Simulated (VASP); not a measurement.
# Si11SbS24 (a cell with a defect) in VASP: electric field gradients with PBE

Aim: the electric field gradients of Si11SbS24 (a cell with a defect) with PBE.

Everything below comes from runs of VASP 6.6.1. Logs are shortened: lines on timing, memory, paths and dates and some standing lists are left out, and cuts for length are marked.

## (1) The structure

The cell holds a defect, 36 atoms: a = 9.994 Å, b = 11.048 Å, c = 12.365 Å, α = 116.12°, β = 97.52°, γ = 123.56°.

## (2) Electric field gradients, PBE

The input, INCAR:

```
PREC = Accurate ; ENCUT = 520
EDIFF = 1E-8 ; ISMEAR = -1
SIGMA = 0.01 ; LREAL = Auto
LASPH = True ; NELM = 100
ALGO = Fast ; ISIF = 2
LWAVE = False ; LCHARG = False
GGA = PE ; LEFG = True
NELECT = 192.0 ; NBANDS = 120
```

The input, KPOINTS:

```
regular mesh
0
Gamma
  3 3 2
```

The input, POSCAR:

```
Si11SbS24
1.0
   -2.7820000000      4.7725000000      8.3280000000
    5.5640000000     -9.5450000000      0.0000000000
    5.5640000000      9.5450000000     -5.5520000000
Sb Si S
1 11 24
Direct
    0.5000000000      0.2500000000      0.0000000000
    0.5000000000      0.2500000000      0.5000000000
    0.8333333333      0.9166666667      0.0000000000
    0.8333333333      0.9166666667      0.5000000000
    0.1666666667      0.5833333333      0.0000000000
    0.1666666667      0.5833333333      0.5000000000
    0.1666666667      0.0833333333      0.0000000000
    0.1666666667      0.0833333333      0.5000000000
    0.5000000000      0.7500000000      0.0000000000
    0.5000000000      0.7500000000      0.5000000000
    0.8333333333      0.4166666667      0.0000000000
    0.8333333333      0.4166666667      0.5000000000
    0.1090000000      0.0998000000      0.1635000000
    0.1090000000      0.0998000000      0.6635000000
    0.4423333333      0.7664666667      0.1635000000
    0.4423333333      0.7664666667      0.6635000000
    0.7756666667      0.4331333333      0.1635000000
    0.7756666667      0.4331333333      0.6635000000
    0.5576666667      0.2335333333      0.3365000000
    0.5576666667      0.2335333333      0.8365000000
    0.8910000000      0.9002000000      0.3365000000
    0.8910000000      0.9002000000      0.8365000000
    0.2243333333      0.5668666667      0.3365000000
    0.2243333333      0.5668666667      0.8365000000
    0.3031333333      0.9880666667      0.4547000000
    0.3031333333      0.9880666667      0.9547000000
    0.6364666667      0.6547333333      0.4547000000
    0.6364666667      0.6547333333      0.9547000000
    0.9698000000      0.3214000000      0.4547000000
    0.9698000000      0.3214000000      0.9547000000
    0.3635333333      0.3452666667      0.0453000000
    0.3635333333      0.3452666667      0.5453000000
    0.6968666667      0.0119333333      0.0453000000
    0.6968666667      0.0119333333      0.5453000000
    0.0302000000      0.6786000000      0.0453000000
    0.0302000000      0.6786000000      0.5453000000
```

Potentials or basis: VASP PAW PBE potentials, release 64 (Sb, Si, S).

Command:

```
> cat potpaw_PBE.64/Sb/POTCAR potpaw_PBE.64/Si/POTCAR potpaw_PBE.64/S/POTCAR > POTCAR
> mpirun -np 1 vasp_std > vasp.out
```

OUTCAR:

```text
PREC = Accurate
   ENCUT = 520
   EDIFF = 1E-8
   ISMEAR = -1
   LREAL = Auto
   LASPH = True
   NELM = 100
   ISIF = 2
   GGA = PE
   NELECT = 192.0

 ion  position               nearest neighbor table
   1  0.500  0.250  0.000-  26 2.13  20 2.13  17 2.13  31 2.13   7 2.78  11 2.78
   2  0.500  0.250  0.500-  25 2.13  19 2.13  18 2.13  32 2.13   8 2.78  12 2.78
   3  0.833  0.917  0.000-  33 2.13  22 2.13  13 2.13  28 2.13   9 2.78   7 2.78
   4  0.833  0.917  0.500-  34 2.13  21 2.13  14 2.13  27 2.13  10 2.78   8 2.78
   5  0.167  0.583  0.000-  15 2.13  30 2.13  24 2.13  35 2.13   9 2.78  11 2.78
   6  0.167  0.583  0.500-  16 2.13  29 2.13  23 2.13  36 2.13  10 2.78  12 2.78
   7  0.167  0.083  0.000-  26 2.13  13 2.13  22 2.13  31 2.13   1 2.78   3 2.78
   8  0.167  0.083  0.500-  25 2.13  14 2.13  21 2.13  32 2.13   2 2.78   4 2.78
   9  0.500  0.750  0.000-  33 2.13  15 2.13  24 2.13  28 2.13   3 2.78   5 2.78
  10  0.500  0.750  0.500-  34 2.13  16 2.13  23 2.13  27 2.13   4 2.78   6 2.78
  11  0.833  0.417  0.000-  20 2.13  35 2.13  17 2.13  30 2.13   1 2.78   5 2.78
  12  0.833  0.417  0.500-  19 2.13  36 2.13  18 2.13  29 2.13   2 2.78   6 2.78
  13  0.109  0.100  0.163-   7 2.13   3 2.13
  14  0.109  0.100  0.663-   8 2.13   4 2.13
  15  0.442  0.766  0.163-   5 2.13   9 2.13
  16  0.442  0.766  0.663-   6 2.13  10 2.13
  17  0.776  0.433  0.163-  11 2.13   1 2.13
[... 17 lines left out ...]
  35  0.030  0.679  0.045-  11 2.13   5 2.13
  36  0.030  0.679  0.545-  12 2.13   6 2.13

  LATTYP: Found a triclinic cell.
 ALAT       =    22.9380522277
 B/A-ratio  =     0.6853418487
 C/A-ratio  =     0.8815810452
 COS(alpha) =     0.0020980567
 COS(beta)  =     0.5012836061
 COS(gamma) =     0.8577870751

  Lattice vectors:

 A1 = (  22.2560000000,  -0.0000000000,   5.5520000000)
 A2 = (  11.1280000000,  -0.0000000000,  11.1040000000)
 A3 = (  13.9100000000,  -4.7725000000, -13.8800000000)

Analysis of symmetry for initial positions (statically):
=====================================================================
 Subroutine PRICEL returns:
 Original cell was already a primitive cell.

 Routine SETGRP: Setting up the symmetry group for a
 triclinic supercell.

 Subroutine GETGRP returns: Found  1 space group operations
 (whereof  1 operations were pure point group operations)
 out of a pool of  2 trial point group operations.

The static configuration has the point symmetry C_1 .

Analysis of symmetry for dynamics (positions and initial velocities):
=====================================================================
 Subroutine PRICEL returns:
 Original cell was already a primitive cell.

 Routine SETGRP: Setting up the symmetry group for a
 triclinic supercell.

 Subroutine GETGRP returns: Found  1 space group operations
 (whereof  1 operations were pure point group operations)
 out of a pool of  2 trial point group operations.

The dynamic configuration has the point symmetry C_1 .

 Subroutine INISYM returns: Found  1 space group operations
 (whereof  1 operations are pure point group operations),
 and found     1 'primitive' translations

----------------------------------------------------------------------------------------

                                     Primitive cell

  volume of cell :     884.5732

  direct lattice vectors                    reciprocal lattice vectors
    -2.782000000  4.772500000  8.328000000     0.059908938  0.034922298  0.120076849
     5.564000000 -9.545000000  0.000000000     0.119817877 -0.034922298  0.060038425
     5.564000000  9.545000000 -5.552000000     0.089863408  0.052383447  0.000000000

  length of vectors
     9.993591159 11.048308513 12.364862514     0.138661810  0.138493693  0.104016621

  position of ions in fractional coordinates (direct lattice)
     0.500000000  0.250000000  0.000000000
     0.500000000  0.250000000  0.500000000
     0.833333333  0.916666667  0.000000000
     0.833333333  0.916666667  0.500000000
     0.166666667  0.583333333  0.000000000
     0.166666667  0.583333333  0.500000000
[... 28 lines left out ...]
     0.030200000  0.678600000  0.045300000
     0.030200000  0.678600000  0.545300000

  ion indices of the primitive-cell ions
[... 91 lines left out ...]
   LASPH  =      T    aspherical Exc in radial PAW
   ENCUT  =  520.0 eV  38.22 Ry    6.18 a.u.  18.58 20.54 22.99*2*pi/ulx,y,z
   NELM   =    100;   NELMIN=  2; NELMDL= -5     # of ELM steps
   EDIFF  = 0.1E-07   stopping-criterion for ELM
   LREAL  =      T    real-space projection
   EDIFFG = 0.1E-06   stopping-criterion for IOM
   NSW    =      0    number of steps for IOM
   IBRION =     -1    ionic relax: 0-MD 1-quasi-New 2-CG
   NFREE  =      0    steps in history (QN), initial steepest desc. (CG)
   ISIF   =      2    stress and relaxation
   ISYM   =      2    0-nonsym 1-usesym 2-fastsym
   POTIM  = 0.5000    time-step for ionic-motion
   TEBEG  =    0.0;   TEEND  =   0.0 temperature during run
   PSTRESS=    0.0 pullay stress
   NELECT =     192.0000    total number of electrons
   NUPDOWN=      -1.0000    fix difference up-down
   EMIN   =  10.00;   EMAX   =-10.00  energy-range for DOS
   EFERMI =   0.00;   METHOD = LEGACY
   ISMEAR =    -1;   SIGMA  =   0.01  broadening in eV -4-tet -1-fermi 0-gaus
   EFERMI_NEDOS =   21; number of points for ismear=-14 and -15
   IALGO  =     68    algorithm
   IMIX   =      4    mixing-type and parameters
     AMIX     =   0.40;   BMIX     =  1.00
     AMIX_MAG =   1.60;   BMIX_MAG =  1.00
  volume/ion in A,a.u.               =      24.57       165.82
  Fermi-wavevector in a.u.,A,eV,Ry     =   0.983854  1.859214 13.170013  0.967969
  Thomas-Fermi vector in A             =   2.115043
   LORBIT       =      0    0 simple, 1 ext, 2 COOP (PROOUT), +10 PAW based schemes
   GGA     = PE    functional components
   LHFCALC =     F    Hartree Fock is set to
   AEXX    =    0.0000 exact exchange contribution
   IVDW    =     0    specifies the selected vdW correction
   LEPSILON=     F    determine dielectric tensor
   LRPA    =     F    only Hartree local field effects (RPA)
 non-spin polarized calculation
 RMM-DIIS sequential band-by-band and
  energy-cutoff  :      520.00
  volume of cell :      884.57
 maximum number of plane-waves:     23861
 NGX is ok and might be reduce to    80
   NGX = 37   NGY = 41   NGZ = 45

 number of electron     192.0000003 magnetization

 Free energy of the ion-electron system (eV)
  ---------------------------------------------------
  ext. energy  EPLUGINS =         0.00000000
  ---------------------------------------------------
  free energy    TOTEN  =      -184.46457466 eV

  energy without entropy =     -184.46457466  energy(sigma->0) =     -184.46457466

 E-fermi :   2.6625     XC(G=0):  -8.2736

 val. band max:        2.4418648967   @ k =   0.3333   0.3333   0.5000
 cond. band min:       4.8379543047   @ k =   0.3333  -0.0000  -0.0000
 fundamental gap:      2.3960894081
 Fermi energy:         2.6625222399

 k-point     1 :       0.0000    0.0000    0.0000
  band No.  band energies     occupation
      1     -14.1379      2.00000
      2     -12.4766      2.00000
      3     -12.0736      2.00000
      4     -11.9594      2.00000
      5     -11.5555      2.00000
      6     -11.5409      2.00000
[... 1099 lines left out ...]
    107       6.4990      0.00000
    108       6.5813      0.00000
 [bands above 108 left out]

------------------------ aborting loop because EDIFF is reached ----------------------------------------

  FORCE on cell =-STRESS in cart. coord.  units (eV):
  Direction    XX          YY          ZZ          XY          YZ          ZX
  --------------------------------------------------------------------------------------
  -------------------------------------------------------------------------------------
  Total       18.2630595     17.5886347     27.4284169     -0.0326983     -0.0020853      0.0128545
  in kB       33.0788459     31.8572985     49.6795391     -0.0592245     -0.0037771      0.0232826
  external PRESSURE =      38.2052279 kB  Pullay stress =       0.0000000 kB

 VOLUME and BASIS-vectors are now :
 -----------------------------------------------------------------------------
  energy-cutoff  :      520.00
  volume of cell :      884.57
      direct lattice vectors                 reciprocal lattice vectors
    -2.782000000  4.772500000  8.328000000     0.059908938  0.034922298  0.120076849
     5.564000000 -9.545000000  0.000000000     0.119817877 -0.034922298  0.060038425
     5.564000000  9.545000000 -5.552000000     0.089863408  0.052383447  0.000000000

 POSITION                                       TOTAL-FORCE (eV/Angst)
 -----------------------------------------------------------------------------------
      0.00000      0.00000      4.16400        -0.000034     -0.002925      0.010302
      2.78200      4.77250      1.38800         0.060487     -0.040913     -0.102573
      2.78200     -4.77250      6.94000         0.001434     -0.000894     -0.112176
      5.56400     -0.00000      4.16400         0.014239     -0.037244     -0.111203
      2.78200     -4.77250      1.38800        -0.002138      0.003646      0.309505
      5.56400      0.00000     -1.38800        -0.074070      0.078425     -0.016912
[... 28 lines left out ...]
      3.94376     -5.90072      0.00000         0.175755     -0.132939     -0.353183
      6.72576     -1.12822     -2.77600         0.230744     -0.255314     -0.005758
 -----------------------------------------------------------------------------------
    total drift:                               -0.001349     -0.000736     -0.002248

  FREE ENERGIE OF THE ION-ELECTRON SYSTEM (eV)
  ---------------------------------------------------
  free  energy   TOTEN  =      -184.4645746581 eV

  energy  without entropy=     -184.4645746581  energy(sigma->0) =     -184.46457466

 Electric field gradients (V/A^2)
---------------------------------------------------------------------
 ion       V_xx      V_yy      V_zz      V_xy      V_xz      V_yz
---------------------------------------------------------------------
   1      14.821    26.503   -41.323    -1.546     0.146     0.006
   2       2.086     4.330    -6.416     1.140    -0.346    -0.890
   3       2.474     4.322    -6.796     0.179    -0.011    -0.034
   4       2.043     4.382    -6.425     1.128     0.919     0.344
   5       2.294     4.580    -6.874    -2.458    -0.016     0.031
   6       1.981     4.528    -6.509     0.353    -0.574     0.547
[... 28 lines left out ...]
  35     -52.302   -57.104   109.406   -71.111     8.187    -7.183
  36     -47.575   -54.706   102.281   -67.879     0.344    -0.196
---------------------------------------------------------------------

 Electric field gradients after diagonalization (V/A^2)
 (convention: |V_zz| > |V_xx| > |V_yy|)
----------------------------------------------------------------------
 ion       V_xx      V_yy      V_zz     asymmetry (V_yy - V_xx)/ V_zz
----------------------------------------------------------------------
   1      26.704    14.620   -41.324       0.292
   2       4.888     1.609    -6.497       0.505
   3       4.339     2.457    -6.796       0.277
   4       4.877     1.651    -6.528       0.494
   5       6.148     0.726    -6.874       0.789
   6       4.596     1.981    -6.577       0.398
[... 28 lines left out ...]
  35     110.663    15.192  -125.855       0.759
  36     102.282    16.830  -119.113       0.717
----------------------------------------------------------------------

           NMR quadrupolar parameters

 Cq : quadrupolar parameter    Cq=e*Q*V_zz/h
 eta: asymmetry parameters     (V_yy - V_xx)/ V_zz
 Q  : nuclear electric quadrupole moment in mb (millibarn)
----------------------------------------------------------------------
 ion       Cq(MHz)       eta       Q (mb)
----------------------------------------------------------------------
   1      -0.100       0.292       1.000
   2      -0.016       0.505       1.000
   3      -0.016       0.277       1.000
   4      -0.016       0.494       1.000
   5      -0.017       0.789       1.000
   6      -0.016       0.398       1.000
[... 28 lines left out ...]
  35      -0.304       0.759       1.000
  36      -0.288       0.717       1.000
----------------------------------------------------------------------
```

Run time: 63 min. Hardware: 1 thread of AMD EPYC 7R13 (Zen 3), shared host; peak memory 1.6 GiB.

Results:

```
Free energy            : -184.4646 eV
Largest force          : 5.714 eV/Å
Band gap on the k mesh : 2.40 eV, indirect (least direct gap 2.46 eV)
```

Forces in eV/Å, atoms in the order of the input:
```
Sb   0.000 -0.003  0.010
Si   0.060 -0.041 -0.103
Si   0.001 -0.001 -0.112
Si   0.014 -0.037 -0.111
Si  -0.002  0.004  0.310
Si  -0.074  0.078 -0.017
Si   0.003  0.000 -1.985
Si   0.013 -0.047  0.107
Si   0.001 -0.002 -0.126
Si   0.033 -0.059  0.047
Si  -0.004  0.003  1.906
Si  -0.046  0.106  0.070
S    0.170  0.148  0.327
S    0.218  0.187  0.014
S    0.172  0.194 -0.063
S    0.215  0.177 -0.001
S    3.298  3.175  3.420
S    0.172  0.147 -0.008
S   -0.218 -0.188  0.023
S   -3.297 -3.173  3.417
S   -0.188 -0.151 -0.006
S   -0.171 -0.150  0.331
S   -0.199 -0.173 -0.013
S   -0.172 -0.195 -0.066
S   -0.194  0.229  0.009
S   -3.296  3.160 -3.401
S   -0.223  0.205  0.008
S   -0.175  0.138  0.067
S   -0.160  0.133 -0.013
S   -0.172  0.128 -0.356
S    3.295 -3.157 -3.403
S    0.171 -0.158 -0.006
S    0.174 -0.135  0.067
S    0.175 -0.152  0.016
S    0.176 -0.133 -0.353
S    0.231 -0.255 -0.006
```

Levels at points of the mesh, in eV from the valence-band top:
```tsv
k point	band 92	band 93	band 94	band 95	band 96	band 97	band 98	band 99	band 100	band 101
(0.00, 0.00, 0.00)	-0.69	-0.59	-0.44	-0.42	-0.07	2.44	2.72	3.14	3.17	3.24
(0.00, 0.00, 0.50)	-0.71	-0.53	-0.43	-0.37	-0.15	2.42	2.67	3.12	3.16	3.35
```

Electric field gradients, principal values (V/Å²):
| atom | Vxx | Vyy | Vzz |
| --- | --- | --- | --- |
| 1 Sb | 14.620 | 26.704 | -41.324 |
| 2 Si | 1.609 | 4.888 | -6.497 |
| 3 Si | 2.457 | 4.339 | -6.796 |
| 4 Si | 1.651 | 4.877 | -6.528 |
| 5 Si | 0.726 | 6.148 | -6.874 |
| 6 Si | 1.981 | 4.596 | -6.577 |
| 7 Si | -7.319 | -9.317 | 16.636 |
| 8 Si | 1.728 | 4.792 | -6.520 |
| 9 Si | 1.785 | 4.944 | -6.729 |
| 10 Si | 1.823 | 4.677 | -6.500 |
| 11 Si | -6.101 | -9.402 | 15.503 |
| 12 Si | 1.866 | 4.627 | -6.493 |
| 13 S | 13.190 | 111.988 | -125.178 |
| 14 S | 21.801 | 101.740 | -123.541 |
| 15 S | 15.711 | 105.969 | -121.680 |
| 16 S | 19.917 | 102.383 | -122.301 |
| 17 S | 20.485 | 114.213 | -134.698 |
| 18 S | 22.217 | 102.083 | -124.300 |
| 19 S | 21.930 | 102.012 | -123.941 |
| 20 S | 20.557 | 114.197 | -134.755 |
| 21 S | 21.499 | 101.346 | -122.844 |
| 22 S | 13.135 | 112.003 | -125.139 |
| 23 S | 20.506 | 102.852 | -123.359 |
| 24 S | 15.713 | 105.965 | -121.678 |
| 25 S | 17.054 | 103.544 | -120.598 |
| 26 S | 21.336 | 113.616 | -134.952 |
| 27 S | 17.828 | 103.548 | -121.376 |
| 28 S | 21.754 | 103.987 | -125.741 |
| 29 S | 19.129 | 103.969 | -123.099 |
| 30 S | 15.285 | 110.730 | -126.015 |
| 31 S | 21.386 | 113.645 | -135.031 |
| 32 S | 18.331 | 104.451 | -122.781 |
| 33 S | 21.805 | 104.026 | -125.831 |
| 34 S | 18.876 | 104.365 | -123.242 |
| 35 S | 15.192 | 110.663 | -125.855 |
| 36 S | 16.830 | 102.282 | -119.113 |

Caveat: the cell carries a net charge on a neutralising background, which shifts energy and pressure; the cell is charged against a uniform background, so pressure and absolute levels hang on convention; spin-orbit coupling is left out, which moves the levels of the heavy elements.
